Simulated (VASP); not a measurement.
# TaO3 (Pm-3m) in VASP: further runs

TaO3 is run at these levels: PBEsol; tasks: single point.

Program: VASP 6.6.1. These are calculated values, not measurements. Logs are shortened: lines on timing, memory, paths and dates and some standing lists are left out, and cuts for length are marked.

## Step 1: The cell of the first run

Symmetry: Pm-3m, No. 221, cubic system. Conventional cell: a = 3.923 Å, b = 3.923 Å, c = 3.923 Å, α = 90.00°, β = 90.00°, γ = 90.00°. Within 2.6 Å of Ta (site symmetry m-3m) lie 6 O at 1.96 Å. Within 2.6 Å of O (site symmetry 4/mmm) lie 2 Ta at 1.96 Å.

## Step 2: Single point, PBEsol, collinear spin, ferromagnetic start

INCAR

```
SYSTEM = TaO3
PREC = Accurate
ENCUT = 520
EDIFF = 1E-7
ISMEAR = 0
SIGMA = 0.1
LREAL = .False.
LASPH = .True.
NELM = 150
ALGO = Normal
ISIF = 2
LWAVE = .False.
LCHARG = .False.
ISPIN = 2
MAGMOM = 0 0.2 0.2 0.2
LORBIT = 11
LMAXMIX = 4
GGA = PS
NBANDS = 26
```

KPOINTS

```
Automatic mesh
0
Gamma
  10 10 10
  0 0 0
```

POSCAR

```
TaO3
1.0
    3.9232452427      0.0000000000      0.0000000000
    0.0000000000      3.9232452427      0.0000000000
    0.0000000000      0.0000000000      3.9232452427
Ta O
1 3
Direct
    0.5000000000      0.5000000000      0.5000000000
    0.0000000000      0.5000000000      0.5000000000
    0.5000000000      0.5000000000      0.0000000000
    0.5000000000      0.0000000000      0.5000000000
```

Potentials or basis: VASP PAW PBE potentials, release 64 (Ta_pv, O).

Run with:

```
$ cat potpaw_PBE.64/Ta_pv/POTCAR potpaw_PBE.64/O/POTCAR > POTCAR
$ mpirun -np 1 vasp_std > vasp.out
```

OUTCAR:

```text
SYSTEM = TaO3
   PREC = Accurate
   ENCUT = 520
   EDIFF = 1E-7
   ISMEAR = 0
   LREAL = .False.
   LASPH = .True.
   NELM = 150
   ISIF = 2
   ISPIN = 2
   LORBIT = 11
   GGA = PS

 ion  position               nearest neighbor table
   1  0.500  0.500  0.500-   2 1.96   3 1.96   4 1.96   3 1.96   4 1.96   2 1.96
   2  0.000  0.500  0.500-   1 1.96   1 1.96
   3  0.500  0.500  0.000-   1 1.96   1 1.96
   4  0.500  0.000  0.500-   1 1.96   1 1.96

  LATTYP: Found a simple cubic cell.
 ALAT       =     3.9232452427

  Lattice vectors:

 A1 = (   3.9232452427,   0.0000000000,   0.0000000000)
 A2 = (   0.0000000000,   3.9232452427,   0.0000000000)
 A3 = (   0.0000000000,   0.0000000000,   3.9232452427)

Analysis of symmetry for initial positions (statically):
=====================================================================
 Subroutine PRICEL returns:
 Original cell was already a primitive cell.

 Routine SETGRP: Setting up the symmetry group for a
 simple cubic supercell.

 Subroutine GETGRP returns: Found 48 space group operations
 (whereof 48 operations were pure point group operations)
 out of a pool of 48 trial point group operations.

The static configuration has the point symmetry O_h .

Analysis of symmetry for dynamics (positions and initial velocities):
=====================================================================
 Subroutine PRICEL returns:
 Original cell was already a primitive cell.

 Routine SETGRP: Setting up the symmetry group for a
 simple cubic supercell.

 Subroutine GETGRP returns: Found 48 space group operations
 (whereof 48 operations were pure point group operations)
 out of a pool of 48 trial point group operations.

The dynamic configuration has the point symmetry O_h .

Analysis of structural, dynamic, and magnetic symmetry:
=====================================================================
 Subroutine PRICEL returns:
 Original cell was already a primitive cell.

 Routine SETGRP: Setting up the symmetry group for a
 simple cubic supercell.

 Subroutine GETGRP returns: Found 48 space group operations
 (whereof 48 operations were pure point group operations)
 out of a pool of 48 trial point group operations.

The overall configuration has the point symmetry O_h .

 Subroutine INISYM returns: Found 48 space group operations
 (whereof 48 operations are pure point group operations),
 and found     1 'primitive' translations

----------------------------------------------------------------------------------------

                                     Primitive cell

  volume of cell :      60.3860

  direct lattice vectors                    reciprocal lattice vectors
     3.923245243  0.000000000  0.000000000     0.254891025  0.000000000  0.000000000
     0.000000000  3.923245243  0.000000000     0.000000000  0.254891025  0.000000000
     0.000000000  0.000000000  3.923245243     0.000000000  0.000000000  0.254891025

  length of vectors
     3.923245243  3.923245243  3.923245243     0.254891025  0.254891025  0.254891025

  position of ions in fractional coordinates (direct lattice)
     0.500000000  0.500000000  0.500000000
     0.000000000  0.500000000  0.500000000
     0.500000000  0.500000000  0.000000000
     0.500000000  0.000000000  0.500000000

  ion indices of the primitive-cell ions
   primitive index   ion index
                 1           1
                 2           2
                 3           3
                 4           4

----------------------------------------------------------------------------------------

 KPOINTS: Automatic mesh

Automatic generation of k-mesh.
 Grid dimensions read from file:
 generate k-points for:   10   10   10

 Generating k-lattice:

  Cartesian coordinates                     Fractional coordinates (reciprocal lattice)
     0.025489102  0.000000000  0.000000000     0.100000000  0.000000000  0.000000000
     0.000000000  0.025489102  0.000000000     0.000000000  0.100000000  0.000000000
     0.000000000  0.000000000  0.025489102     0.000000000  0.000000000  0.100000000

  Length of vectors
     0.025489102  0.025489102  0.025489102

  Shift w.r.t. Gamma in fractional coordinates (k-lattice)
     0.000000000  0.000000000  0.000000000

 Subroutine IBZKPT returns following result:
 ===========================================

 Found     56 irreducible k-points:

 Following reciprocal coordinates:
            Coordinates               Weight
  0.000000  0.000000  0.000000      1.000000
  0.100000  0.000000  0.000000      6.000000
  0.200000  0.000000  0.000000      6.000000
  0.300000  0.000000  0.000000      6.000000
  0.400000  0.000000  0.000000      6.000000
  0.500000  0.000000  0.000000      3.000000
[... 16 lines left out ...]
  0.200000  0.100000  0.100000     24.000000
  0.300000  0.100000  0.100000     24.000000
 [... further k-points ...]
   k-points           NKPTS =     56   k-points in BZ     NKDIM =     56   number of bands    NBANDS=     26
[... 95 lines left out ...]
[... 18 lines left out ...]
     25      13.9604      0.00000
     26      15.5438      0.00000

 k-point     3 :       0.2000    0.0000    0.0000
  band No.  band energies     occupation
      1     -34.4131      1.00000
      2     -34.3713      1.00000
      3     -34.3713      1.00000
      4     -18.2555      1.00000
      5     -17.6767      1.00000
      6     -17.4055      1.00000
[... 572 lines left out ...]
 k-point    23 :       0.2000    0.1000    0.1000
  band No.  band energies     occupation
      1     -34.4123      1.00000
      2     -34.3822      1.00000
      3     -34.3820      1.00000
      4     -18.1360      1.00000
      5     -17.5843      1.00000
      6     -17.3921      1.00000
[... 18 lines left out ...]
     25      13.8264      0.00000
     26      15.9872      0.00000

 k-point    24 :       0.3000    0.1000    0.1000
  band No.  band energies     occupation
      1     -34.4479      1.00000
      2     -34.3809      1.00000
      3     -34.3807      1.00000
      4     -18.0580      1.00000
      5     -17.5788      1.00000
      6     -17.0616      1.00000
[... 18 lines left out ...]
     25      14.1737      0.00000
     26      15.8252      0.00000

 [... further k-points ...]

 spin component 2

 k-point     1 :       0.0000    0.0000    0.0000
  band No.  band energies     occupation
      1     -34.4045      1.00000
      2     -34.4045      1.00000
      3     -34.4045      1.00000
      4     -18.1114      1.00000
      5     -17.3851      1.00000
      6     -17.3851      1.00000
[... 18 lines left out ...]
     25      13.9565      0.00000
     26      15.6663      0.00000

 k-point     2 :       0.1000    0.0000    0.0000
  band No.  band energies     occupation
      1     -34.4153      1.00000
      2     -34.4041      1.00000
      3     -34.4041      1.00000
      4     -18.0648      1.00000
      5     -17.3834      1.00000
      6     -17.3198      1.00000
[... 18 lines left out ...]
     25      13.9771      0.00000
     26      15.6548      0.00000

 k-point     3 :       0.2000    0.0000    0.0000
  band No.  band energies     occupation
      1     -34.4433      1.00000
      2     -34.4030      1.00000
      3     -34.4030      1.00000
      4     -17.9713      1.00000
      5     -17.3791      1.00000
      6     -17.1057      1.00000
[... 572 lines left out ...]
 k-point    23 :       0.2000    0.1000    0.1000
  band No.  band energies     occupation
      1     -34.4425      1.00000
      2     -34.4135      1.00000
      3     -34.4133      1.00000
      4     -17.8505      1.00000
      5     -17.2859      1.00000
      6     -17.0919      1.00000
[... 18 lines left out ...]
     25      13.8645      0.00000
     26      16.0103      0.00000

 k-point    24 :       0.3000    0.1000    0.1000
  band No.  band energies     occupation
      1     -34.4768      1.00000
      2     -34.4122      1.00000
      3     -34.4120      1.00000
      4     -17.7704      1.00000
      5     -17.2802      1.00000
      6     -16.7573      1.00000
[... 18 lines left out ...]
     25      14.2307      0.00000
     26      15.8642      0.00000

 [... further k-points ...]

------------------------ aborting loop because EDIFF is reached ----------------------------------------

  FORCE on cell =-STRESS in cart. coord.  units (eV):
  Direction    XX          YY          ZZ          XY          YZ          ZX
  --------------------------------------------------------------------------------------
  -------------------------------------------------------------------------------------
  Total        0.2047156      0.2047156      0.2047156      0.0000000     -0.0000000     -0.0000000
  in kB        5.4315659      5.4315659      5.4315659      0.0000000     -0.0000000     -0.0000000
  external PRESSURE =       5.4315659 kB  Pullay stress =       0.0000000 kB

 VOLUME and BASIS-vectors are now :
 -----------------------------------------------------------------------------
  energy-cutoff  :      520.00
  volume of cell :       60.39
      direct lattice vectors                 reciprocal lattice vectors
     3.923245243  0.000000000  0.000000000     0.254891025  0.000000000  0.000000000
     0.000000000  3.923245243  0.000000000     0.000000000  0.254891025  0.000000000
     0.000000000  0.000000000  3.923245243     0.000000000  0.000000000  0.254891025

 POSITION                                       TOTAL-FORCE (eV/Angst)
 -----------------------------------------------------------------------------------
      1.96162      1.96162      1.96162         0.000000      0.000000      0.000000
      0.00000      1.96162      1.96162         0.000000      0.000000      0.000000
      1.96162      1.96162      0.00000         0.000000      0.000000      0.000000
      1.96162      0.00000      1.96162         0.000000      0.000000      0.000000
 -----------------------------------------------------------------------------------
    total drift:                                0.000000      0.000000     -0.000000

  FREE ENERGIE OF THE ION-ELECTRON SYSTEM (eV)
  ---------------------------------------------------
  free  energy   TOTEN  =       -37.1634064927 eV

  energy  without entropy=      -37.1524423246  energy(sigma->0) =      -37.15792441

 total charge

# of ion       s       p       d       tot
------------------------------------------
    1        0.360   6.391   2.107   8.858
    2        1.575   3.424   0.000   5.000
    3        1.575   3.424   0.000   5.000
    4        1.575   3.424   0.000   5.000
--------------------------------------------------
tot          5.086  16.664   2.107  23.857

 magnetization (x)

# of ion       s       p       d       tot
------------------------------------------
    1       -0.003  -0.003  -0.050  -0.056
    2        0.002   0.169   0.000   0.171
    3        0.002   0.169   0.000   0.171
    4        0.002   0.169   0.000   0.171
--------------------------------------------------
tot          0.004   0.504  -0.050   0.458
```

It took 4.9 min on 1 thread of Intel Xeon 8259CL, shared host; peak memory 0.27 GiB.

What came out:

* Free energy: -37.1634 eV
* Pressure: 0.5 GPa
* Net moment: 0.55 μB per cell
* Site moments: Ta -0.06; O +0.17 μB
* Valence electrons inside the program's atomic spheres: Ta 8.86; O 5.00

Caveat: a moment this small can come from the mesh or the smearing; the PAW data sets were made with another functional, which shifts forces and pressure a little; spin-orbit coupling is left out, which moves the levels of the heavy elements.

## Step 3: Single point, PBEsol, collinear spin, ferromagnetic start (15.55 Å³/atom)

This run uses another cell than the first one, of 15.55 Å³/atom.

INCAR

```
PREC = Accurate
ENCUT = 520
EDIFF = 1E-6
ISMEAR = 0
SIGMA = 0.1
LREAL = F
LASPH = T
NELM = 150
ALGO = Normal
ISIF = 2
LWAVE = F
LCHARG = F
ISPIN = 2
MAGMOM = 0 0.2 0.2 0.2
LORBIT = 11
LMAXMIX = 4
GGA = PS
NBANDS = 26
```

KPOINTS

```
regular mesh
0
Gamma
  10 10 10
```

POSCAR

```
TaO3
1.0
    3.9620917813      0.0000000000      0.0000000000
    0.0000000000      3.9620917813      0.0000000000
    0.0000000000      0.0000000000      3.9620917813
Ta O
1 3
Direct
    0.5000000000      0.5000000000      0.5000000000
    0.0000000000      0.5000000000      0.5000000000
    0.5000000000      0.5000000000      0.0000000000
    0.5000000000      0.0000000000      0.5000000000
```

Potentials or basis: VASP PAW PBE potentials, release 64 (Ta_pv, O).

Run with:

```
$ cat potpaw_PBE.64/Ta_pv/POTCAR potpaw_PBE.64/O/POTCAR > POTCAR
$ mpirun -np 1 vasp_std > vasp.out
```

Wall time 3.8 min (1 thread of Intel Xeon Platinum 8259CL at 2.50GHz (Skylake/Cascade Lake), shared host); peak memory 0.27 GiB.

It converged, with:

* Free energy: -37.1427 eV
* Pressure: -4.6 GPa
* Band gap on the k mesh: zero (filled and empty bands overlap)
* Net moment: 0.97 μB per cell
* Site moments: Ta -0.10; O +0.30 μB
* Valence electrons inside the program's atomic spheres: Ta 8.78; O 4.98

Levels at points of the mesh, in eV from the Fermi level:
Spin up:
| k point | band 11 | band 12 | band 13 | band 14 | band 15 | band 16 | band 17 | band 18 | band 19 | band 20 |
| --- | --- | --- | --- | --- | --- | --- | --- | --- | --- | --- |
| (0.00, 0.00, 0.00) | -0.98 | -0.98 | -0.69 | -0.69 | -0.69 | 2.93 | 2.93 | 2.93 | 6.77 | 7.32 |
| (0.50, 0.00, 0.00) | -2.00 | -2.00 | -1.20 | -0.76 | -0.76 | 2.99 | 5.44 | 5.44 | 7.34 | 8.94 |
| (0.50, 0.50, 0.00) | -2.44 | -1.56 | -1.56 | -1.51 | -0.05 | 5.49 | 5.49 | 6.91 | 8.37 | 10.82 |
| (0.50, 0.50, 0.50) | -4.13 | -4.13 | -0.04 | -0.04 | -0.04 | 6.94 | 6.94 | 6.94 | 9.56 | 13.22 |
Spin down:
| k point | band 11 | band 12 | band 13 | band 14 | band 15 | band 16 | band 17 | band 18 |
| --- | --- | --- | --- | --- | --- | --- | --- | --- |
| (0.00, 0.00, 0.00) | -0.30 | -0.30 | -0.19 | -0.19 | -0.19 | 2.84 | 2.84 | 2.84 |
| (0.50, 0.00, 0.00) | -1.63 | -1.43 | -0.55 | -0.21 | -0.21 | 2.90 | 5.61 | 5.61 |
| (0.50, 0.50, 0.00) | -1.99 | -1.24 | -0.95 | -0.95 | 0.69 | 5.65 | 5.65 | 7.06 |
| (0.50, 0.50, 0.50) | -3.73 | -3.73 | 0.70 | 0.70 | 0.70 | 7.09 | 7.09 | 7.09 |

Caveat: the cell stands under tension; a moment this small can come from the mesh or the smearing; the PAW data sets were made with another functional, which shifts forces and pressure a little; spin-orbit coupling is left out, which moves the levels of the heavy elements.

## Step 4: Single point, PBEsol, collinear spin, ferromagnetic start (16.00 Å³/atom)

This run uses another cell than the first one, of 16.00 Å³/atom.

INCAR

```
  ALGO = Normal
  EDIFF = 1E-7
  ENCUT = 520
  GGA = PS
  ISIF = 2
  ISMEAR = 0
  ISPIN = 2
  LASPH = True
  LCHARG = True
  LELF = True
  LMAXMIX = 4
  LORBIT = 11
  LREAL = False
  LVHAR = True
  LWAVE = False
  MAGMOM = 0 0.2 0.2 0.2
  NBANDS = 26
  NELM = 150
  PREC = Accurate
  SIGMA = 0.1
```

KPOINTS

```
k-points
0
Gamma
  10 10 10
```

POSCAR

```
TaO3
1.0
    4.0001911549      0.0000000000      0.0000000000
    0.0000000000      4.0001911549      0.0000000000
    0.0000000000      0.0000000000      4.0001911549
Ta O
1 3
Direct
    0.5000000000      0.5000000000      0.5000000000
    0.0000000000      0.5000000000      0.5000000000
    0.5000000000      0.5000000000      0.0000000000
    0.5000000000      0.0000000000      0.5000000000
```

Run with:

```
$ cat potpaw_PBE.64/Ta_pv/POTCAR potpaw_PBE.64/O/POTCAR > POTCAR
$ mpirun -np 1 vasp_std > vasp.out
```

Wall time 3.5 min (1 thread of Intel Xeon Platinum 8259CL at 2.50GHz (Skylake/Cascade Lake), shared host); peak memory 0.28 GiB.

It converged, with:

```yaml
Free_energy: -37.0651 eV
Pressure: -9.4 GPa
Band_gap_on_the_k_mesh: zero (filled and empty bands overlap)
Net_moment: 0.99 μB per cell
Site_moments: Ta -0.11; O +0.31 μB
Valence_electrons_inside_the_program's_atomic_spheres: Ta 8.70; O 4.97
```

Levels at points of the mesh, in eV from the Fermi level:
Spin up:
| k point | band 11 | band 12 | band 13 | band 14 | band 15 | band 16 | band 17 | band 18 | band 19 | band 20 |
| --- | --- | --- | --- | --- | --- | --- | --- | --- | --- | --- |
| (0.00, 0.00, 0.00) | -0.98 | -0.98 | -0.73 | -0.73 | -0.73 | 2.83 | 2.83 | 2.83 | 6.66 | 6.95 |
| (0.50, 0.00, 0.00) | -2.04 | -1.96 | -1.19 | -0.80 | -0.80 | 2.88 | 5.22 | 5.22 | 6.98 | 8.57 |
| (0.50, 0.50, 0.00) | -2.39 | -1.60 | -1.54 | -1.54 | -0.09 | 5.26 | 5.26 | 6.62 | 7.96 | 10.74 |
| (0.50, 0.50, 0.50) | -4.01 | -4.01 | -0.08 | -0.08 | -0.08 | 6.65 | 6.65 | 6.65 | 9.57 | 12.69 |
Spin down:
```
           k point  band 12  band 13  band 14  band 15  band 16  band 17
(0.00, 0.00, 0.00)    -0.28    -0.21    -0.21    -0.21     2.73     2.73
(0.50, 0.00, 0.00)    -1.38    -0.52    -0.22    -0.22     2.79     5.39
(0.50, 0.50, 0.00)    -1.33    -0.91    -0.91     0.67     5.42     5.42
(0.50, 0.50, 0.50)    -3.61     0.68     0.68     0.68     6.79     6.79
```

Caveat: the cell stands under tension; the PAW data sets were made with another functional, which shifts forces and pressure a little; spin-orbit coupling is left out, which moves the levels of the heavy elements.

## Step 5: Overview

| cell | gap on the mesh (eV) | pressure (GPa) | moment (μB) |
| --- | --- | --- | --- |
| a = 3.923 Å, 4 atoms | none | 0.5 | 0.55 |
| a = 3.962 Å, 4 atoms | none | -4.6 | 0.97 |
| a = 4.000 Å, 4 atoms | none | -9.4 | 0.99 |

Alike in all rows: task single point; level PBEsol; potentials or basis VASP PAW PBE potentials, release 64 (Ta_pv, O); spin collinear, ferromagnetic start; k mesh 10 × 10 × 10; cutoff (eV) 520; smearing gaussian 0.1 eV.

Caveats: the PAW data sets were made with another functional, which shifts forces and pressure a little; spin-orbit coupling is left out, which moves the levels of the heavy elements; a moment this small can come from the mesh or the smearing (at least some runs); the cell stands under tension (at least some runs).

Total energies depend on the potentials used, so only differences within one code and one set of settings carry meaning.
